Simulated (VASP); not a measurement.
# Which native defect does GaS form most easily?, part 14 of 17

Aim: formation energies of the vacancies and antisites of GaS, in the two limits of its composition. The start is a cell from a database of measured crystal structures.

VASP 6.6.1, plane waves and PAW; the level of theory is named at each step.

So far, formation energy of the neutral defect (eV): step 13 (energies of this defect, 31 atoms, defect vacancy, element …) 3.34; step 17 (Ga16S15, element S, defect S vacancy) 2.73.

### 20. Relaxing the defect, 32 atoms, charge 2, defect Ga on the S site

Level of this step: PBE, spin-polarised, with small moments to start from; plane waves and PAW (Ga, S) (VASP).

This cell carries charge +2, set by NELECT and balanced by a uniform background.

Contents of INCAR:

```
SYSTEM = Ga17S15
PREC = Normal
ENCUT = 300
EDIFF = 1E-05
NELM = 120
ISMEAR = 0
SIGMA = 0.05
LREAL = Auto
ALGO = Fast
GGA = PE
NELECT = 139
ISPIN = 2
MAGMOM = 0 0 0 0 0.6 0.6 0.6 0 0 0 0 0 0 0 0 0 0.6 0 0 0 0 0 0 0 0 0 0 0 0 0 0 0
LORBIT = 11
LWAVE = True
LCHARG = .FALSE.
NCORE = 8
IBRION = 2
NSW = 50
ISIF = 2
EDIFFG = -0.03
POTIM = 0.4
MAXMIX = 40
ISYM = 0
```

Contents of POSCAR:

```
Ga17S15
1.0
    7.2862163590      0.0000000000      0.0000000000
   -3.6431081796      6.3100484646      0.0000000000
    0.0000000000      0.0000000000     17.0378239567
Ga S
17 15
Direct
    0.3333333300      0.1666666700      0.8226865200
    0.3333333300      0.6666666700      0.8226865200
    0.8333333300      0.1666666700      0.8226865200
    0.8333333300      0.6666666700      0.8226865200
    0.1632471500      0.3325588100      0.3218376100
    0.1692267600      0.8335221800      0.3221715700
    0.6628358800      0.3321105600      0.3227008600
    0.6666666700      0.8333333300      0.3226865200
    0.3333333300      0.1666666700      0.6773134800
    0.3333333300      0.6666666700      0.6773134800
    0.8333333300      0.1666666700      0.6773134800
    0.8333333300      0.6666666700      0.6773134800
    0.1666666700      0.3333333300      0.1773134800
    0.1666666700      0.8333333300      0.1773134800
    0.6666666700      0.3333333300      0.1773134800
    0.6666666700      0.8333333300      0.1773134800
    0.3378964600      0.1709035600      0.3872620700
    0.3333333300      0.6666666700      0.3866971200
    0.8333333300      0.1666666700      0.3866971200
    0.8333333300      0.6666666700      0.3866971200
    0.1666666700      0.3333333300      0.8866971200
    0.1666666700      0.8333333300      0.8866971200
    0.6666666700      0.3333333300      0.8866971200
    0.6666666700      0.8333333300      0.8866971200
    0.3333333300      0.1666666700      0.1133028800
    0.3333333300      0.6666666700      0.1133028800
    0.8333333300      0.1666666700      0.1133028800
    0.8333333300      0.6666666700      0.1133028800
    0.1666666700      0.3333333300      0.6133028800
    0.1666666700      0.8333333300      0.6133028800
    0.6666666700      0.3333333300      0.6133028800
    0.6666666700      0.8333333300      0.6133028800
```

Contents of KPOINTS:

```
Automatic mesh
0
Gamma
2 2 1
0 0 0
```

Potentials, in the order of the species: Ga and S (PBE family, release 64).

Started as:

```
mpirun -np 8 vasp_std
```

Output:

```text
[... set-up lines as in an earlier step ...]
 entering main loop
       N       E                     dE             d eps       ncg     rms          rms(c)
DAV:   1     0.570216548768E+03    0.57022E+03   -0.39615E+04  1416   0.847E+02
DAV:   2    -0.674376754156E+02   -0.63765E+03   -0.61627E+03  1720   0.183E+02
DAV:   3    -0.132616999895E+03   -0.65179E+02   -0.64304E+02  1680   0.629E+01
DAV:   4    -0.134824722303E+03   -0.22077E+01   -0.21935E+01  1784   0.125E+01
DAV:   5    -0.134881527940E+03   -0.56806E-01   -0.56676E-01  1736   0.209E+00BRMIX: very serious problems
 the old and the new charge density differ
 old charge density:   141.00000 new  138.99999
    0.247E+01
RMM:   6    -0.131274901093E+03    0.36066E+01   -0.70703E+00  1392   0.518E+00    0.157E+01
RMM:   7    -0.131505947247E+03   -0.23105E+00   -0.50388E+00  1399   0.435E+00    0.635E+00
RMM:   8    -0.131123157457E+03    0.38279E+00   -0.10879E+00  1410   0.236E+00    0.214E+00
RMM:   9    -0.131166106135E+03   -0.42949E-01   -0.54400E-01  1406   0.136E+00    0.252E+00
[...]
RMM:  20    -0.131044398562E+03    0.96902E-04   -0.10909E-04  1286   0.222E-02    0.477E-02
RMM:  21    -0.131044374354E+03    0.24208E-04   -0.45342E-05  1058   0.133E-02    0.185E-02
RMM:  22    -0.131044372503E+03    0.18506E-05   -0.11767E-05   841   0.735E-03
   1 F= -.13104437E+03 E0= -.13103060E+03  d E =-.131044E+03  mag=     0.8352
[... from here on, the cycles between the ionic steps are left out ...]
   2 F= -.13161441E+03 E0= -.13160560E+03  d E =-.570033E+00  mag=     0.4844
   5 F= -.13203635E+03 E0= -.13202929E+03  d E =-.144939E+00  mag=     0.4801
   9 F= -.13208987E+03 E0= -.13208306E+03  d E =-.130753E-01  mag=     0.4831
  13 F= -.13209696E+03 E0= -.13209066E+03  d E =-.266450E-02  mag=     0.4816
  17 F= -.13210027E+03 E0= -.13209474E+03  d E =-.224879E-02  mag=     0.4846
  21 F= -.13210555E+03 E0= -.13210024E+03  d E =-.169833E-02  mag=     0.4909
  25 F= -.13211096E+03 E0= -.13210571E+03  d E =-.360395E-02  mag=     0.4930
  29 F= -.13211895E+03 E0= -.13211362E+03  d E =-.519642E-02  mag=     0.4865
  33 F= -.13213422E+03 E0= -.13212896E+03  d E =-.258769E-02  mag=     0.4811
  37 F= -.13214523E+03 E0= -.13213960E+03  d E =-.418709E-02  mag=     0.4839
  41 F= -.13216619E+03 E0= -.13216073E+03  d E =-.128201E-01  mag=     0.4782
  45 F= -.13218427E+03 E0= -.13217806E+03  d E =-.180759E-01  mag=     0.4375
  49 F= -.13222622E+03 E0= -.13221775E+03  d E =-.247152E-01  mag=     0.2384
  50 F= -.13223637E+03 E0= -.13222908E+03  d E =-.101497E-01  mag=     0.3588
[...]
trial-energy change:   -0.010150  1 .order   -0.010283   -0.010288   -0.010277
 step:   2.3870(harm=547.3217)  dis= 0.12150  next Energy=  -136.944172 (dE=-0.472E+01)
 writing wavefunctions
```

Run time: 9.7 min. Hardware: 8 MPI ranks of Intel Xeon Platinum 8259CL at 2.50GHz (Skylake/Cascade Lake), shared host; peak memory 1.2 GiB.

Parts of OUTCAR (step 20):

```text
 ion  position               nearest neighbor table
   1  0.333  0.167  0.823-  21 2.37  23 2.37  22 2.37   9 2.48
   2  0.333  0.667  0.823-  22 2.37  24 2.37  21 2.37  10 2.48
   3  0.833  0.167  0.823-  23 2.37  21 2.37  24 2.37  11 2.48
   4  0.833  0.667  0.823-  24 2.37  22 2.37  23 2.37  12 2.48
   5  0.163  0.333  0.322-  19 2.36  18 2.38  17 2.40  13 2.46
   6  0.169  0.834  0.322-  18 2.36  20 2.39  17 2.40  14 2.47
   7  0.663  0.332  0.323-  17 2.33  20 2.38  19 2.38  15 2.48
   8  0.667  0.833  0.323-  20 2.37  18 2.37  19 2.37  16 2.48
   9  0.333  0.167  0.677-  29 2.37  31 2.37  30 2.37   1 2.48
  10  0.333  0.667  0.677-  30 2.37  32 2.37  29 2.37   2 2.48
  11  0.833  0.167  0.677-  31 2.37  29 2.37  32 2.37   3 2.48
  12  0.833  0.667  0.677-  32 2.37  30 2.37  31 2.37   4 2.48
  13  0.167  0.333  0.177-  25 2.37  27 2.37  26 2.37   5 2.46
  14  0.167  0.833  0.177-  26 2.37  28 2.37  25 2.37   6 2.47
  15  0.667  0.333  0.177-  27 2.37  25 2.37  28 2.37   7 2.48
[...]
31  0.667  0.333  0.613-  11 2.37   9 2.37  12 2.37
  32  0.667  0.833  0.613-  12 2.37  10 2.37  11 2.37

 spin component 1
 k-point     1 :       0.0000    0.0000    0.0000
  band No.  band energies     occupation
    ...
     65       0.1199      1.00000
     66       0.3267      1.00000
     67       0.3283      1.00000
     68       0.4751      1.00000
     69       0.8009      1.00000
     70       1.8870      0.00000
     71       2.8962      0.00000
     72       2.9055      0.00000
     73       2.9165      0.00000
     74       3.3084      0.00000
    ...

 k-point     2 :       0.5000   -0.0000    0.0000
  band No.  band energies     occupation
    ...
     66       0.4006      1.00000
     67       0.5143      1.00000
     68       0.9437      1.00000
     69       1.0231      1.00000
     70       1.1940      0.91412
     71       2.4175      0.00000
     72       2.6621      0.00000
     73       3.5849      0.00000
     74       3.9666      0.00000
     75       4.0615      0.00000
    ...

  Total      -10.8078595    -10.6717479    -16.2299928     -0.0022091      0.1151124      0.1392905
  in kB      -22.1055532    -21.8271612    -33.1955619     -0.0045183      0.2354418      0.2848938
  external PRESSURE =     -25.7094254 kB  Pullay stress =       0.0000000 kB

 POSITION                                       TOTAL-FORCE (eV/Angst)
 -----------------------------------------------------------------------------------
      1.82276      1.04981     13.66721         0.005374     -0.002676      0.113823
     -0.02125      4.19536     13.61237        -0.025110     -0.020829     -0.075723
      5.46420      1.07400     13.61404         0.007395      0.033488     -0.083970
      3.66810      4.19270     13.61206         0.004752      0.000314     -0.071435
     -0.17406      2.21847      5.84336         0.006205     -0.165850     -0.047952
     -1.82456      5.04190      5.83146         0.004458      0.089712     -0.008764
      3.82462      2.20736      5.84854        -0.116793     -0.009103     -0.116875
      1.81620      5.25945      5.88514         0.043602      0.024104     -0.006060
      1.82303      1.05120     11.22019         0.003438      0.003302      0.007264
     -0.00462      4.20550     11.09824        -0.005254     -0.006476      0.088770
      5.46531      1.05795     11.09983        -0.007990     -0.006850      0.085819
      3.64977      4.20392     11.09852         0.004477     -0.007462      0.085111
     -0.02998      2.11862      3.33538         0.041017      0.009465      0.092746
     -1.82239      5.23421      3.33108        -0.017125     -0.000549      0.053614
[...]
-----------------------------------------------------------------------------------
    total drift:                                0.001463      0.012067     -0.033432

  FREE ENERGIE OF THE ION-ELECTRON SYSTEM (eV)
  ---------------------------------------------------
  free  energy   TOTEN  =      -132.2363672722 eV

  energy  without entropy=     -132.2218006681  energy(sigma->0) =     -132.22908397

 magnetization (x)
# of ion       s       p       d       tot
------------------------------------------
    1       -0.000   0.000  -0.000  -0.000
    2        0.001   0.006   0.001   0.009
    3        0.001   0.007   0.001   0.009
    4        0.001   0.006   0.001   0.008
    5        0.003   0.021   0.000   0.024
    6        0.003   0.020   0.000   0.023
    7        0.003   0.020   0.000   0.023
    8        0.000  -0.000   0.000   0.000
    9       -0.000   0.000  -0.000  -0.000
   10        0.001   0.006   0.001   0.008
   11        0.001   0.006   0.001   0.008
   12        0.001   0.006   0.001   0.008
   13        0.000   0.001   0.000   0.002
[...]
--------------------------------------------------
tot          0.018   0.214   0.011   0.242

[... 5 parts as in an earlier step ...]

[... 11 further parts left out ...]
[key lines of the parts left out:]
E-fermi :   1.2423
```

The steps of the relaxation (22 of 50):

| step | energy less that of the first step (eV) | largest force (eV/Å) |
| --- | --- | --- |
| 1 | 0.0000 | 2.3189 |
| 3 | -0.7995 | 0.7397 |
| 6 | -0.9984 | 0.2621 |
| 8 | -1.0324 | 0.2559 |
| 10 | -1.0466 | 0.1261 |
| 13 | -1.0526 | 0.0711 |
| 15 | -1.0536 | 0.0476 |
| 17 | -1.0559 | 0.0967 |
| 20 | -1.0595 | 0.0858 |
| 22 | -1.0630 | 0.0671 |
| 24 | -1.0664 | 0.0930 |
| 27 | -1.0694 | 0.0953 |
| 29 | -1.0746 | 0.1068 |
| 31 | -1.0820 | 0.0622 |
| 34 | -1.0950 | 0.1096 |
| 36 | -1.0967 | 0.1404 |
| 38 | -1.1081 | 0.1006 |
| 41 | -1.1218 | 0.1238 |
| 43 | -1.1383 | 0.1141 |
| 45 | -1.1399 | 0.1764 |
| 48 | -1.1672 | 0.2048 |
| 50 | -1.1920 | 0.2696 |

The atoms that moved most (Å):

| atom | dx | dy | dz | length |
| --- | --- | --- | --- | --- |
| Ga17 | -0.012 | -0.038 | 0.921 | 0.922 |
| S24 | 0.000 | -0.001 | -0.500 | 0.500 |
| S19 | -0.015 | -0.011 | 0.477 | 0.477 |
| S20 | -0.013 | 0.008 | 0.476 | 0.476 |
| S18 | 0.015 | 0.006 | 0.472 | 0.472 |
| Ga10 | -0.005 | -0.001 | -0.442 | 0.442 |
| Ga12 | 0.007 | -0.003 | -0.441 | 0.441 |
| Ga11 | 0.001 | 0.006 | -0.440 | 0.440 |

Final coordinates:

```cif
data_structure
_symmetry_space_group_name_H-M 'P 1'
_symmetry_Int_Tables_number 1
_cell_length_a 7.2862
_cell_length_b 7.2862
_cell_length_c 17.0378
_cell_angle_alpha 90.000
_cell_angle_beta 90.000
_cell_angle_gamma 120.000
_cell_volume 783.34
loop_
_atom_site_label
_atom_site_type_symbol
_atom_site_fract_x
_atom_site_fract_y
_atom_site_fract_z
_atom_site_occupancy
Ga1 Ga 0.33335 0.16637 0.80217 1
Ga2 Ga 0.32952 0.66487 0.79895 1
Ga3 Ga 0.83504 0.17020 0.79905 1
Ga4 Ga 0.83565 0.66445 0.79893 1
Ga5 Ga 0.15190 0.35158 0.34296 1
Ga6 Ga 0.14910 0.79903 0.34227 1
Ga7 Ga 0.69982 0.34982 0.34327 1
Ga8 Ga 0.66602 0.83350 0.34542 1
Ga9 Ga 0.33350 0.16659 0.65855 1
Ga10 Ga 0.33260 0.66648 0.65139 1
Ga11 Ga 0.83392 0.16766 0.65148 1
Ga12 Ga 0.83403 0.66623 0.65140 1
Ga13 Ga 0.16376 0.33575 0.19576 1
Ga14 Ga 0.16464 0.82950 0.19551 1
Ga15 Ga 0.67097 0.33638 0.19618 1
Ga16 Ga 0.66638 0.83366 0.19940 1
Ga17 Ga 0.33332 0.16496 0.44131 1
S18 S 0.33586 0.66758 0.41439 1
S19 S 0.83031 0.16487 0.41469 1
S20 S 0.83217 0.66792 0.41462 1
S21 S 0.16542 0.33450 0.86251 1
S22 S 0.16531 0.83041 0.86285 1
S23 S 0.66955 0.33466 0.86267 1
S24 S 0.66660 0.83323 0.85733 1
S25 S 0.33213 0.16675 0.13862 1
S26 S 0.33665 0.66871 0.13439 1
S27 S 0.83289 0.16326 0.13428 1
S28 S 0.83238 0.67011 0.13406 1
S29 S 0.17091 0.32899 0.58820 1
S30 S 0.17123 0.84228 0.58786 1
S31 S 0.65812 0.32896 0.58795 1
S32 S 0.66683 0.83317 0.59081 1
```

The run used up its steps with a largest force of 0.27 eV/Å at its last finished step, so it is continued.

[end of part 14 of 17]

[Lines on the potential files, build, host, timing and source positions are cut from VASP's logs without a mark.]

[Logs are printed without paths, hosts, clocks, repeated set-up lines and the standing remarks that a program may print on its own settings, such as how far it seeks lower states.]

[Hosts, paths, dates, database ids (printed as entryN), source tags and the programs' standing remarks are cut or masked in the printed files.]

[In band tables of VASP the shares of atoms and orbitals are scaled to a sum of 1 inside the atoms' spheres.]

[Runs that stopped without an error message from VASP are left out.]
